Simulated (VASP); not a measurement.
# GaNi (Pm-3m) in VASP: notebook, part 6 of 8

VASP 6.6.1.

## Step 79: Equation of state, PBE, collinear spin, ferromagnetic start, 12.38 Å³/atom

Contents of INCAR:

```
PREC = Accurate
ENCUT = 520
EDIFF = 1E-6
ISMEAR = 1
SIGMA = 0.15
LREAL = F
LASPH = T
NELM = 100
ALGO = Normal
ISIF = 2
LWAVE = F
LCHARG = F
ISPIN = 2
MAGMOM = 0 1
LORBIT = 11
LMAXMIX = 4
GGA = PE
ADDGRID = F
```

Contents of KPOINTS:

```
regular mesh
0
Gamma
  6 6 6
```

Contents of POSCAR:

```
GaNi
1.0
    2.9145761159      0.0000000000      0.0000000000
    0.0000000000      2.9145761159      0.0000000000
    0.0000000000      0.0000000000      2.9145761159
Ga Ni
1 1
Direct
    0.0000000000      0.0000000000      0.0000000000
    0.5000000000      0.5000000000      0.5000000000
```

Command:

```console
$ cat potpaw_PBE.64/Ga/POTCAR potpaw_PBE.64/Ni/POTCAR > POTCAR
$ mpirun -np 1 vasp_std > vasp.out
```

Run time: 21 s. Hardware: 1 thread of AMD EPYC 7R43 (Zen 3), shared host; peak memory 0.11 GiB.

The run converged, but some of its settings lie outside the range that counts as converged, so its numbers aren't taken as properties of the crystal.

What came out:

| Quantity | Value |
| --- | --- |
| Free energy | -9.1301 eV |
| Pressure | 0.8 GPa |
| Band gap on the k mesh | none (metal or under the smearing width) |
| Net moment | 0.00 μB per cell |
| Valence electrons inside the program's atomic spheres | Ga 2.54; Ni 9.35 |

## Step 80: Equation of state, PBE, collinear spin, ferromagnetic start, 11.66 Å³/atom

INCAR, as its differences from that of step 79:

```diff
@@ -1,3 +1,3 @@
 PREC = Accurate
-ENCUT = 520
+ENCUT = 900
 EDIFF = 1E-6
```

Contents of KPOINTS:

```
regular mesh
0
Gamma
  5 5 5
```

Contents of POSCAR:

```
GaNi
1.0
    2.8568464916      0.0000000000      0.0000000000
    0.0000000000      2.8568464916      0.0000000000
    0.0000000000      0.0000000000      2.8568464916
Ga Ni
1 1
Direct
    0.0000000000      0.0000000000      0.0000000000
    0.5000000000      0.5000000000      0.5000000000
```

Command:

```console
$ cat potpaw_PBE.64/Ga/POTCAR potpaw_PBE.64/Ni/POTCAR > POTCAR
$ mpirun -np 1 vasp_std > vasp.out
```

Wall time 24 s (1 thread of AMD EPYC 7R43 (Zen 3), shared host); peak memory 0.16 GiB.

The run converged, but some of its settings lie outside the range that counts as converged, so its numbers aren't taken as properties of the crystal.

Results:

| Item | Value |
| --- | --- |
| Free energy | -9.0697 eV |
| Pressure | 12.3 GPa |
| Band gap on the k mesh | none (metal or under the smearing width) |
| Net moment | 0.00 μB per cell |
| Valence electrons inside the program's atomic spheres | Ga 2.68; Ni 9.46 |

Caveat: the k mesh is coarse (spacing up to 0.44 Å⁻¹), so the values aren't converged.

## Step 81: Equation of state, PBE, collinear spin, ferromagnetic start, 12.38 Å³/atom

INCAR is that of step 80.

KPOINTS is that of step 80.

Contents of POSCAR:

```
GaNi
1.0
    2.9145761159      0.0000000000      0.0000000000
    0.0000000000      2.9145761159      0.0000000000
    0.0000000000      0.0000000000      2.9145761159
Ga Ni
1 1
Direct
    0.0000000000      0.0000000000      0.0000000000
    0.5000000000      0.5000000000      0.5000000000
```

Potentials or basis: VASP PAW PBE potentials, release 64 (Ga, Ni).

Command:

```console
$ cat potpaw_PBE.64/Ga/POTCAR potpaw_PBE.64/Ni/POTCAR > POTCAR
$ mpirun -np 1 vasp_std > vasp.out
```

It took 26 s on 1 thread of AMD EPYC 7R43 (Zen 3), shared host; peak memory 0.16 GiB.

These settings aren't checked as converged: the numbers below hold their error.

What came out:

```yaml
Free_energy: -9.1276 eV
Pressure: 1.2 GPa
Band_gap_on_the_k_mesh: none (metal or under the smearing width)
Net_moment: 0.00 μB per cell
Valence_electrons_inside_the_program's_atomic_spheres: Ga 2.53; Ni 9.36
```

Caveat: the k mesh is coarse (spacing up to 0.43 Å⁻¹), so the values aren't converged.

## Step 82: Equation of state, PBE, collinear spin, ferromagnetic start, 11.66 Å³/atom

INCAR, as its differences from that of step 81:

```diff
@@ -1,3 +1,3 @@
 PREC = Accurate
-ENCUT = 900
+ENCUT = 280
 EDIFF = 1E-6
```

Contents of KPOINTS:

```
regular mesh
0
Gamma
  10 10 10
```

Contents of POSCAR:

```
GaNi
1.0
    2.8568464916      0.0000000000      0.0000000000
    0.0000000000      2.8568464916      0.0000000000
    0.0000000000      0.0000000000      2.8568464916
Ga Ni
1 1
Direct
    0.0000000000      0.0000000000      0.0000000000
    0.5000000000      0.5000000000      0.5000000000
```

Command:

```console
$ cat potpaw_PBE.64/Ga/POTCAR potpaw_PBE.64/Ni/POTCAR > POTCAR
$ mpirun -np 1 vasp_std > vasp.out
```

Run time: 23 s. Hardware: 1 thread of AMD EPYC 7R43 (Zen 3), shared host; peak memory 0.09 GiB.

These settings aren't checked as converged: the numbers below hold their error.

What came out:

* Free energy: -9.1038 eV
* Band gap on the k mesh: none (metal or under the smearing width)
* Net moment: 0.00 μB per cell
* Valence electrons inside the program's atomic spheres: Ga 2.67; Ni 9.45

Caveat: the cutoff is under 1.25 times the usual one of these potentials, so pressure, stress and relaxed cells hold a basis-set (Pulay) error.

## Step 83: Equation of state, PBE, collinear spin, ferromagnetic start, 12.38 Å³/atom

INCAR is that of step 82.

KPOINTS is that of step 82.

Contents of POSCAR:

```
GaNi
1.0
    2.9145761159      0.0000000000      0.0000000000
    0.0000000000      2.9145761159      0.0000000000
    0.0000000000      0.0000000000      2.9145761159
Ga Ni
1 1
Direct
    0.0000000000      0.0000000000      0.0000000000
    0.5000000000      0.5000000000      0.5000000000
```

Command:

```console
$ cat potpaw_PBE.64/Ga/POTCAR potpaw_PBE.64/Ni/POTCAR > POTCAR
$ mpirun -np 1 vasp_std > vasp.out
```

It took 21 s on 1 thread of AMD EPYC 7R43 (Zen 3), shared host; peak memory 0.09 GiB.

The run converged, but some of its settings lie outside the range that counts as converged, so its numbers aren't taken as properties of the crystal.

Results:

* Free energy: -9.1546 eV
* Band gap on the k mesh: none (metal or under the smearing width)
* Net moment: 0.00 μB per cell
* Valence electrons inside the program's atomic spheres: Ga 2.53; Ni 9.34

Caveat: the cutoff is under 1.25 times the usual one of these potentials, so pressure, stress and relaxed cells hold a basis-set (Pulay) error.

## Step 84: Equation of state, PBE, collinear spin, ferromagnetic start, 11.66 Å³/atom

INCAR, as its differences from that of step 83:

```diff
@@ -1,3 +1,3 @@
 PREC = Accurate
-ENCUT = 280
+ENCUT = 340
 EDIFF = 1E-6
```

KPOINTS is that of step 83.

Contents of POSCAR:

```
GaNi
1.0
    2.8568464916      0.0000000000      0.0000000000
    0.0000000000      2.8568464916      0.0000000000
    0.0000000000      0.0000000000      2.8568464916
Ga Ni
1 1
Direct
    0.0000000000      0.0000000000      0.0000000000
    0.5000000000      0.5000000000      0.5000000000
```

Potentials or basis: VASP PAW PBE potentials, release 64 (Ga, Ni).

Command:

```console
$ cat potpaw_PBE.64/Ga/POTCAR potpaw_PBE.64/Ni/POTCAR > POTCAR
$ mpirun -np 1 vasp_std > vasp.out
```

Wall time 24 s (1 thread of AMD EPYC 7R43 (Zen 3), shared host); peak memory 0.1 GiB.

The run converged, but some of its settings lie outside the range that counts as converged, so its numbers aren't taken as properties of the crystal.

Results:

- Free energy: -9.1055 eV
- Pressure: 11.2 GPa
- Band gap on the k mesh: none (metal or under the smearing width)
- Net moment: 0.00 μB per cell
- Valence electrons inside the program's atomic spheres: Ga 2.67; Ni 9.45

## Step 85: Equation of state, PBE, collinear spin, ferromagnetic start, 12.38 Å³/atom

INCAR is that of step 84.

KPOINTS is that of step 84.

Contents of POSCAR:

```
GaNi
1.0
    2.9145761159      0.0000000000      0.0000000000
    0.0000000000      2.9145761159      0.0000000000
    0.0000000000      0.0000000000      2.9145761159
Ga Ni
1 1
Direct
    0.0000000000      0.0000000000      0.0000000000
    0.5000000000      0.5000000000      0.5000000000
```

Command:

```console
$ cat potpaw_PBE.64/Ga/POTCAR potpaw_PBE.64/Ni/POTCAR > POTCAR
$ mpirun -np 1 vasp_std > vasp.out
```

It took 24 s on 1 thread of AMD EPYC 7R43 (Zen 3), shared host; peak memory 0.1 GiB.

The run converged, but some of its settings lie outside the range that counts as converged, so its numbers aren't taken as properties of the crystal.

What came out:

- Free energy: -9.1560 eV
- Pressure: 0.3 GPa
- Band gap on the k mesh: none (metal or under the smearing width)
- Net moment: 0.00 μB per cell
- Valence electrons inside the program's atomic spheres: Ga 2.53; Ni 9.34

## Step 86: Equation of state, PBE, collinear spin, ferromagnetic start, 11.66 Å³/atom

INCAR, as its differences from that of step 85:

```diff
@@ -1,3 +1,3 @@
 PREC = Accurate
-ENCUT = 340
+ENCUT = 400
 EDIFF = 1E-6
```

KPOINTS is that of step 85.

Contents of POSCAR:

```
GaNi
1.0
    2.8568464916      0.0000000000      0.0000000000
    0.0000000000      2.8568464916      0.0000000000
    0.0000000000      0.0000000000      2.8568464916
Ga Ni
1 1
Direct
    0.0000000000      0.0000000000      0.0000000000
    0.5000000000      0.5000000000      0.5000000000
```

Command:

```console
$ cat potpaw_PBE.64/Ga/POTCAR potpaw_PBE.64/Ni/POTCAR > POTCAR
$ mpirun -np 1 vasp_std > vasp.out
```

It took 32 s on 1 thread of AMD EPYC 7R43 (Zen 3), shared host; peak memory 0.11 GiB.

The run converged, but some of its settings lie outside the range that counts as converged, so its numbers aren't taken as properties of the crystal.

What came out:

```yaml
Free_energy: -9.1005 eV
Pressure: 11.1 GPa
Band_gap_on_the_k_mesh: none (metal or under the smearing width)
Net_moment: 0.00 μB per cell
Valence_electrons_inside_the_program's_atomic_spheres: Ga 2.67; Ni 9.46
```

## Step 87: Equation of state, PBE, collinear spin, ferromagnetic start, 12.38 Å³/atom

INCAR is that of step 86.

KPOINTS is that of step 86.

Contents of POSCAR:

```
GaNi
1.0
    2.9145761159      0.0000000000      0.0000000000
    0.0000000000      2.9145761159      0.0000000000
    0.0000000000      0.0000000000      2.9145761159
Ga Ni
1 1
Direct
    0.0000000000      0.0000000000      0.0000000000
    0.5000000000      0.5000000000      0.5000000000
```

Potentials or basis: VASP PAW PBE potentials, release 64 (Ga, Ni).

Command:

```console
$ cat potpaw_PBE.64/Ga/POTCAR potpaw_PBE.64/Ni/POTCAR > POTCAR
$ mpirun -np 1 vasp_std > vasp.out
```

It took 31 s on 1 thread of AMD EPYC 7R43 (Zen 3), shared host; peak memory 0.11 GiB.

These settings aren't checked as converged: the numbers below hold their error.

What came out:

- Free energy: -9.1512 eV
- Pressure: 0.2 GPa
- Band gap on the k mesh: none (metal or under the smearing width)
- Net moment: 0.00 μB per cell
- Valence electrons inside the program's atomic spheres: Ga 2.53; Ni 9.35

## Step 88: Equation of state, PBE, collinear spin, ferromagnetic start, 11.66 Å³/atom

INCAR, as its differences from that of step 87:

```diff
@@ -1,3 +1,3 @@
 PREC = Accurate
-ENCUT = 400
+ENCUT = 460
 EDIFF = 1E-6
```

KPOINTS is that of step 87.

Contents of POSCAR:

```
GaNi
1.0
    2.8568464916      0.0000000000      0.0000000000
    0.0000000000      2.8568464916      0.0000000000
    0.0000000000      0.0000000000      2.8568464916
Ga Ni
1 1
Direct
    0.0000000000      0.0000000000      0.0000000000
    0.5000000000      0.5000000000      0.5000000000
```

Command:

```console
$ cat potpaw_PBE.64/Ga/POTCAR potpaw_PBE.64/Ni/POTCAR > POTCAR
$ mpirun -np 1 vasp_std > vasp.out
```

Wall time 36 s (1 thread of AMD EPYC 7R43 (Zen 3), shared host); peak memory 0.11 GiB.

The run converged, but some of its settings lie outside the range that counts as converged, so its numbers aren't taken as properties of the crystal.

What came out:

```
Free energy                                           : -9.0999 eV
Pressure                                              : 11.4 GPa
Band gap on the k mesh                                : none (metal or under the smearing width)
Net moment                                            : 0.00 μB per cell
Valence electrons inside the program's atomic spheres : Ga 2.67; Ni 9.46
```

## Step 89: Equation of state, PBE, collinear spin, ferromagnetic start, 12.38 Å³/atom

INCAR is that of step 88.

KPOINTS is that of step 88.

Contents of POSCAR:

```
GaNi
1.0
    2.9145761159      0.0000000000      0.0000000000
    0.0000000000      2.9145761159      0.0000000000
    0.0000000000      0.0000000000      2.9145761159
Ga Ni
1 1
Direct
    0.0000000000      0.0000000000      0.0000000000
    0.5000000000      0.5000000000      0.5000000000
```

Command:

```console
$ cat potpaw_PBE.64/Ga/POTCAR potpaw_PBE.64/Ni/POTCAR > POTCAR
$ mpirun -np 1 vasp_std > vasp.out
```

Run time: 36 s. Hardware: 1 thread of AMD EPYC 7R43 (Zen 3), shared host; peak memory 0.11 GiB.

These settings aren't checked as converged: the numbers below hold their error.

What came out:

```
Free energy                                           : -9.1507 eV
Pressure                                              : 0.4 GPa
Band gap on the k mesh                                : none (metal or under the smearing width)
Net moment                                            : 0.00 μB per cell
Valence electrons inside the program's atomic spheres : Ga 2.53; Ni 9.35
```

## Step 90: Equation of state, PBE, collinear spin, ferromagnetic start, 11.66 Å³/atom

INCAR, as its differences from that of step 89:

```diff
@@ -4,3 +4,3 @@
 ISMEAR = 1
-SIGMA = 0.15
+SIGMA = 0.4
 LREAL = F
```

KPOINTS is that of step 89.

Contents of POSCAR:

```
GaNi
1.0
    2.8568464916      0.0000000000      0.0000000000
    0.0000000000      2.8568464916      0.0000000000
    0.0000000000      0.0000000000      2.8568464916
Ga Ni
1 1
Direct
    0.0000000000      0.0000000000      0.0000000000
    0.5000000000      0.5000000000      0.5000000000
```

Potentials or basis: VASP PAW PBE potentials, release 64 (Ga, Ni).

Command:

```console
$ cat potpaw_PBE.64/Ga/POTCAR potpaw_PBE.64/Ni/POTCAR > POTCAR
$ mpirun -np 1 vasp_std > vasp.out
```

It took 31 s on 1 thread of AMD EPYC 7R43 (Zen 3), shared host; peak memory 0.11 GiB.

The run converged, but some of its settings lie outside the range that counts as converged, so its numbers aren't taken as properties of the crystal.

What came out:

```yaml
Free_energy: -9.1030 eV
Pressure: 11.3 GPa
Band_gap_on_the_k_mesh: none (metal or under the smearing width)
Net_moment: 0.00 μB per cell
Valence_electrons_inside_the_program's_atomic_spheres: Ga 2.67; Ni 9.46
```

## Step 91: Equation of state, PBE, collinear spin, ferromagnetic start, 12.38 Å³/atom

INCAR is that of step 90.

KPOINTS is that of step 90.

Contents of POSCAR:

```
GaNi
1.0
    2.9145761159      0.0000000000      0.0000000000
    0.0000000000      2.9145761159      0.0000000000
    0.0000000000      0.0000000000      2.9145761159
Ga Ni
1 1
Direct
    0.0000000000      0.0000000000      0.0000000000
    0.5000000000      0.5000000000      0.5000000000
```

Command:

```console
$ cat potpaw_PBE.64/Ga/POTCAR potpaw_PBE.64/Ni/POTCAR > POTCAR
$ mpirun -np 1 vasp_std > vasp.out
```

Run time: 32 s. Hardware: 1 thread of AMD EPYC 7R43 (Zen 3), shared host; peak memory 0.11 GiB.

These settings aren't checked as converged: the numbers below hold their error.

Results:

```
Free energy                                           : -9.1526 eV
Pressure                                              : 0.3 GPa
Band gap on the k mesh                                : none (metal or under the smearing width)
Net moment                                            : 0.00 μB per cell
Valence electrons inside the program's atomic spheres : Ga 2.53; Ni 9.36
```

## Step 92: Equation of state, PBE, collinear spin, ferromagnetic start, 11.66 Å³/atom

INCAR, as its differences from that of step 91:

```diff
@@ -4,3 +4,3 @@
 ISMEAR = 1
-SIGMA = 0.4
+SIGMA = 0.2
 LREAL = F
```

KPOINTS is that of step 91.

Contents of POSCAR:

```
GaNi
1.0
    2.8568464916      0.0000000000      0.0000000000
    0.0000000000      2.8568464916      0.0000000000
    0.0000000000      0.0000000000      2.8568464916
Ga Ni
1 1
Direct
    0.0000000000      0.0000000000      0.0000000000
    0.5000000000      0.5000000000      0.5000000000
```

Command:

```console
$ cat potpaw_PBE.64/Ga/POTCAR potpaw_PBE.64/Ni/POTCAR > POTCAR
$ mpirun -np 1 vasp_std > vasp.out
```

Run time: 29 s. Hardware: 1 thread of AMD EPYC 7R43 (Zen 3), shared host; peak memory 0.11 GiB.

These settings aren't checked as converged: the numbers below hold their error.

Results:

| Property | Result |
| --- | --- |
| Free energy | -9.1013 eV |
| Pressure | 11.4 GPa |
| Band gap on the k mesh | none (metal or under the smearing width) |
| Net moment | 0.00 μB per cell |
| Valence electrons inside the program's atomic spheres | Ga 2.67; Ni 9.46 |

## Step 93: Equation of state, PBE, collinear spin, ferromagnetic start, 12.38 Å³/atom

INCAR is that of step 92.

KPOINTS is that of step 92.

Contents of POSCAR:

```
GaNi
1.0
    2.9145761159      0.0000000000      0.0000000000
    0.0000000000      2.9145761159      0.0000000000
    0.0000000000      0.0000000000      2.9145761159
Ga Ni
1 1
Direct
    0.0000000000      0.0000000000      0.0000000000
    0.5000000000      0.5000000000      0.5000000000
```

Potentials or basis: VASP PAW PBE potentials, release 64 (Ga, Ni).

Command:

```console
$ cat potpaw_PBE.64/Ga/POTCAR potpaw_PBE.64/Ni/POTCAR > POTCAR
$ mpirun -np 1 vasp_std > vasp.out
```

Wall time 34 s (1 thread of AMD EPYC 7R43 (Zen 3), shared host); peak memory 0.1 GiB.

These settings aren't checked as converged: the numbers below hold their error.

Results:

| Item | Value |
| --- | --- |
| Free energy | -9.1519 eV |
| Pressure | 0.4 GPa |
| Band gap on the k mesh | none (metal or under the smearing width) |
| Net moment | 0.00 μB per cell |
| Valence electrons inside the program's atomic spheres | Ga 2.53; Ni 9.35 |

## Step 94: Equation of state, PBE, collinear spin, ferromagnetic start, 11.66 Å³/atom

INCAR, as its differences from that of step 93:

```diff
@@ -4,3 +4,3 @@
 ISMEAR = 1
-SIGMA = 0.2
+SIGMA = 0.1
 LREAL = F
```

KPOINTS is that of step 93.

Contents of POSCAR:

```
GaNi
1.0
    2.8568464916      0.0000000000      0.0000000000
    0.0000000000      2.8568464916      0.0000000000
    0.0000000000      0.0000000000      2.8568464916
Ga Ni
1 1
Direct
    0.0000000000      0.0000000000      0.0000000000
    0.5000000000      0.5000000000      0.5000000000
```

Command:

```console
$ cat potpaw_PBE.64/Ga/POTCAR potpaw_PBE.64/Ni/POTCAR > POTCAR
$ mpirun -np 1 vasp_std > vasp.out
```

Run time: 31 s. Hardware: 1 thread of AMD EPYC 7R43 (Zen 3), shared host; peak memory 0.11 GiB.

These settings aren't checked as converged: the numbers below hold their error.

Results:

```
Free energy                                           : -9.0985 eV
Pressure                                              : 11.4 GPa
Band gap on the k mesh                                : none (metal or under the smearing width)
Net moment                                            : 0.00 μB per cell
Valence electrons inside the program's atomic spheres : Ga 2.67; Ni 9.46
```

## Step 95: Equation of state, PBE, collinear spin, ferromagnetic start, 12.38 Å³/atom

INCAR is that of step 94.

KPOINTS is that of step 94.

Contents of POSCAR:

```
GaNi
1.0
    2.9145761159      0.0000000000      0.0000000000
    0.0000000000      2.9145761159      0.0000000000
    0.0000000000      0.0000000000      2.9145761159
Ga Ni
1 1
Direct
    0.0000000000      0.0000000000      0.0000000000
    0.5000000000      0.5000000000      0.5000000000
```

Command:

```console
$ cat potpaw_PBE.64/Ga/POTCAR potpaw_PBE.64/Ni/POTCAR > POTCAR
$ mpirun -np 1 vasp_std > vasp.out
```

Run time: 39 s. Hardware: 1 thread of AMD EPYC 7R43 (Zen 3), shared host; peak memory 0.1 GiB.

The run converged, but some of its settings lie outside the range that counts as converged, so its numbers aren't taken as properties of the crystal.

Results:

```yaml
Free_energy: -9.1494 eV
Pressure: 0.5 GPa
Band_gap_on_the_k_mesh: none (metal or under the smearing width)
Net_moment: 0.00 μB per cell
Valence_electrons_inside_the_program's_atomic_spheres: Ga 2.53; Ni 9.35
```

## Step 96: Equation of state, PBE, collinear spin, ferromagnetic start, 11.66 Å³/atom

INCAR, as its differences from that of step 95:

```diff
@@ -4,3 +4,3 @@
 ISMEAR = 1
-SIGMA = 0.1
+SIGMA = 0.05
 LREAL = F
```

KPOINTS is that of step 95.

Contents of POSCAR:

```
GaNi
1.0
    2.8568464916      0.0000000000      0.0000000000
    0.0000000000      2.8568464916      0.0000000000
    0.0000000000      0.0000000000      2.8568464916
Ga Ni
1 1
Direct
    0.0000000000      0.0000000000      0.0000000000
    0.5000000000      0.5000000000      0.5000000000
```

Potentials or basis: VASP PAW PBE potentials, release 64 (Ga, Ni).

Command:

```console
$ cat potpaw_PBE.64/Ga/POTCAR potpaw_PBE.64/Ni/POTCAR > POTCAR
$ mpirun -np 1 vasp_std > vasp.out
```

It took 33 s on 1 thread of AMD EPYC 7R43 (Zen 3), shared host; peak memory 0.11 GiB.

The run converged, but some of its settings lie outside the range that counts as converged, so its numbers aren't taken as properties of the crystal.

What came out:

| Item | Value |
| --- | --- |
| Free energy | -9.0974 eV |
| Pressure | 11.4 GPa |
| Band gap on the k mesh | none (metal or under the smearing width) |
| Net moment | 0.00 μB per cell |
| Valence electrons inside the program's atomic spheres | Ga 2.67; Ni 9.46 |

(Continued in part 7 of 8.)
